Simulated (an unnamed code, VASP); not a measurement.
# GaAs in two plane-wave programs, part 2 of 2

One calculation is typed for both programs; each brings its own data sets and cutoff. How far apart do they land? The cell is taken from a series of VASP runs on this material, whose earlier steps may have relaxed, scaled or displaced it; both programs get it as it stands.

VASP 6.6.1 and the unnamed code.

So far: The starting structure; VASP: zone-centre phonons, LDA; the unnamed code: zone-centre phonons, LDA.

### 4. Side by side

Known differences besides the potentials themselves: the two LDA forms differ slightly; the data sets hold 28 valence electrons in the unnamed code (default PAW (the set named soft_2) files) and 18 in VASP; the cutoff is 420 eV in the unnamed code and 450 eV in VASP; VASP's log shows a relativistic correction to its local exchange, the unnamed code's none; VASP uses finite displacements, the unnamed code perturbation theory. Total energies have different zeros and are not compared.

The two programs side by side:

```
                  quantity  unnamed  VASP  difference
optical mode 1 to 3 (cm⁻¹)   267.8  269.3     -0.58 %
```

Modes are paired by rising frequency and degeneracy, not by their patterns, so a pair may still set unlike modes beside each other.

### 5. VASP: relaxation of cell and atoms, RPBE

The relaxed volume is the usual yardstick between codes: its relative difference is about their pressure difference at one cell divided by the bulk modulus. The cell compared in this pair holds 48.86 Å³, against 44.11 Å³ for the pair before.

Input file INCAR:

```
SYSTEM = GaAs
PREC = Accurate
ENCUT = 450
EDIFF = 1E-07
NELM = 100
ISMEAR = 0
SIGMA = 0.03
LREAL = .FALSE.
ALGO = Normal
GGA = RP
NBANDS = 15
LORBIT = 11
LWAVE = .FALSE.
LCHARG = .FALSE.
KPAR = 8
IBRION = 2
NSW = 50
ISIF = 3
EDIFFG = -0.002
```

Input file POSCAR:

```
GaAs
1.0
    0.0000000000      2.9017183463      2.9017183463
    2.9017183463      0.0000000000      2.9017183463
    2.9017183463      2.9017183463      0.0000000000
As Ga
1 1
Direct
    0.7500000000      0.7500000000      0.7500000000
    0.0000000000      0.0000000000      0.0000000000
```

Input file KPOINTS:

```
Automatic mesh
0
Gamma
10 10 10
0 0 0
```

PAW data sets: As and Ga_d (PBE family, release 64).

Launch:

```
$ mpirun -np 8 vasp_std
```

Numbers of over 12 decimals in the logs are rounded to 6 here.

Output:

```text
[banner, memory and clock lines left out]
running    8 mpi-ranks, on    1 nodes
[...]
[... a notice as in an earlier step ...]

|                                                                             |
|               ----> ADVICE to this user running VASP <----                  |
|                                                                             |
|     You enforced a specific xc type in the INCAR file but a different       |
|     [... a line on the potential file left out ...]
|     I HOPE YOU KNOW WHAT YOU ARE DOING!                                     |
|                                                                             |

 LDA part: xc-table for (Slater+PW92), standard interpolation
 POSCAR, INCAR and KPOINTS ok, starting setup
[...]
entering main loop
       N       E                     dE             d eps       ncg     rms          rms(c)
DAV:   1     0.775187397369E+02    0.77519E+02   -0.83843E+03  1450   0.147E+03
DAV:   2    -0.172562158497E+01   -0.79244E+02   -0.76074E+02  1585   0.291E+02
DAV:   3    -0.761151533004E+01   -0.58859E+01   -0.58626E+01  1655   0.657E+01
DAV:   4    -0.770521684501E+01   -0.93702E-01   -0.93683E-01  1730   0.916E+00
[...]
DAV:  12    -0.759597049109E+01   -0.14720E-05   -0.44586E-06  1831   0.227E-02    0.352E-03
DAV:  13    -0.759597240785E+01   -0.19168E-05   -0.31797E-06  1599   0.108E-02    0.966E-04
DAV:  14    -0.759597240847E+01   -0.61073E-09   -0.47279E-08  1461   0.173E-03
   1 F= -.75959724E+01 E0= -.75959639E+01  d E =-.759597E+01
[... from here on, the cycles between the ionic steps are left out ...]
   2 F= -.75959798E+01 E0= -.75959681E+01  d E =-.735133E-05
   3 F= -.75959808E+01 E0= -.75959701E+01  d E =-.837830E-05
   4 F= -.75959807E+01 E0= -.75959696E+01  d E =-.827419E-05
[...]
reached required accuracy - stopping structural energy minimisation
```

From OUTCAR (step 5):

```text
  Total       -0.0022107     -0.0022107     -0.0022107     -0.0000000      0.0000000      0.0000000
  in kB       -0.0724026     -0.0724026     -0.0724026     -0.0000000      0.0000000      0.0000000
  external PRESSURE =      -0.0724026 kB  Pullay stress =       0.0000000 kB

 POSITION                                       TOTAL-FORCE (eV/Angst)
 -----------------------------------------------------------------------------------
      4.35419      4.35419      4.35419         0.000000      0.000000     -0.000000
      2.90279     -0.00000      2.90279        -0.000000     -0.000000      0.000000
 -----------------------------------------------------------------------------------
    total drift:                               -0.000003     -0.000003     -0.000003

  FREE ENERGIE OF THE ION-ELECTRON SYSTEM (eV)
  ---------------------------------------------------
  free  energy   TOTEN  =        -7.5959806827 eV

  energy  without entropy=       -7.5959585426  energy(sigma->0) =       -7.59596961

 reached required accuracy - stopping structural energy minimisation

[... 1 part as in an earlier step ...]

[... 2 further parts left out ...]
[key lines of the parts left out:]
E-fermi :   3.3596
```

The gap is under twice the smearing width, so the edge states are partly filled and the run can't tell a small gap from a semimetal.

### 6. The unnamed code: relaxation of cell and atoms, RPBE

The same cell, functional, mesh and smearing now go to the unnamed code, which takes its cutoff from its data sets.

The cell is taken from a series of VASP runs on this material, whose earlier steps may have relaxed, scaled or displaced it; both programs get it as it stands.

Input file input.yaml:

```yaml
crystal:
  lattice:
    - [0.0, 2.9017183463, 2.9017183463]
    - [2.9017183463, 0.0, 2.9017183463]
    - [2.9017183463, 2.9017183463, 0.0]
  atoms:
    - { symbol: As, position: [0.75, 0.75, 0.75] }
    - { symbol: Ga, position: [0.0, 0.0, 0.0] }
hamiltonian:
  xc: rpbe
  pseudopotentials: { kind: paw }
kpoints:
  mp_grid: { grid: [10, 10, 10] }
scf:
  occupations: { method: gaussian, width: 0.03 }
relax:
  f_tol: 0.01
  max_steps: 60
  cell: { stress_tol: 0.05 }
output:
  forces: true
  stress: true
```

Launch:

```
$ dft run input.yaml --threads 4 --pin off --max-ram 9216MiB --backend cpu --events-out ev --progress --plain --runs-dir out
```

Output:

```text
[...]
Crystal: 2 atoms, lattice volume = 48.865 Å³
Basis set: ecut = 420 eV, 941 PW (Γ), exchange–correlation on 60×60×60 points (8 copies of the dense FFT grid, shifted against one another)
Bands: 18, of which v1, the nominal top of the filled ones, is band 14 counted from 1 (13 counted from 0)
Symmetry: 24 space group operations
[...]
k-points: 47 of 1000 (time reversal used)
[...]
--- Relaxed structure (1 steps of the walk, 1 accepted, 1 SCFs on fresh bases) ---
  F+E_penalty+E_count = -8651.32730719 eV   max|allowed force component| = 1.226e-16 eV/Å   (the final SCF, on the basis selected at the relaxed cell)
  cell:  # Å, volume = 48.8648 Å³
    - [0.0, 2.9017183463, 2.9017183463]
    - [2.9017183463, 0.0, 2.9017183463]
    - [2.9017183463, 2.9017183463, 0.0]
  atoms:
    - { symbol: As, position: [0.750000, 0.750000, 0.750000] }
    - { symbol: Ga, position: [0.0, 0.0, 0.0] }
[key lines of the parts left out:]
SCF converged after 5 iterations
Free energy (F): -8651.327307 eV
Fermi energy:    7.308203 eV
P = ⅓ Tr σ = 0.0112 GPa (0.112 kbar)
```

The job ended after 2.3 s (4 threads of Arm Neoverse V1, shared host; peak memory 0.39 GiB; 8.1 s of CPU time).

### 7. Differences

What differs besides the data sets and the points named for the pairs above, as far as they apply: both relaxations stop at a tolerance, which leaves soft axes loose, and VASP keeps its plane-wave basis; the unnamed code makes its cores anew for this functional, VASP keeps those of its PBE data sets; VASP leaves aspherical gradient terms in its spheres out (LASPH is not set), the unnamed code keeps them; the unnamed code adds a Pulay correction to the stress that steers its cell, VASP none. Total energies have different zeros and are not compared.

Compared:

```
                                         quantity  unnamed  VASP  difference
                                      volume (Å³)   48.86  48.92     -0.11 %
edge a after relaxation, in the typed setting (Å)   4.104  4.105     -0.04 %
```

The walks stopped with 0.01 GPa left in the unnamed code and -0.01 GPa in VASP; each walk ends within a tolerance, so the volume difference is uncertain by about these residues over the bulk modulus, most in soft cells.

### 8. Outcome

```
r.m.s. difference of the optical zone-centre modes, each program's sorted by frequency (zone-centre phonons, LDA) : 1.6 cm⁻¹
difference in optical mode 1 to 3 (zone-centre phonons, LDA)                                                      : -0.6 %
difference in volume (relaxation of cell and atoms, RPBE)                                                         : -0.11 %
```

What this shows: The difference in volume is -0.11 % (relaxation of cell and atoms, RPBE), within the 1.2 % picked in this series as the mark of a large difference, as far as the stopping tolerances let one tell. Among the rows given in per cent, the largest difference of the zone-centre phonons, LDA pair is in optical mode 1 to 3, -0.6 %. 1 further run of this series is not shown here. How closely two codes agree says nothing of how well the functional describes the real material.

[Lines on the potential files, build, host, timing and source positions are cut from VASP's logs without a mark.]

[Logs are printed without paths, hosts, clocks, repeated set-up lines and the standing remarks that a program may print on its own settings, such as how far it seeks lower states.]

[Hosts, paths, dates, database ids (printed as entryN), source tags and the programs' standing remarks are cut or masked in the printed files.]
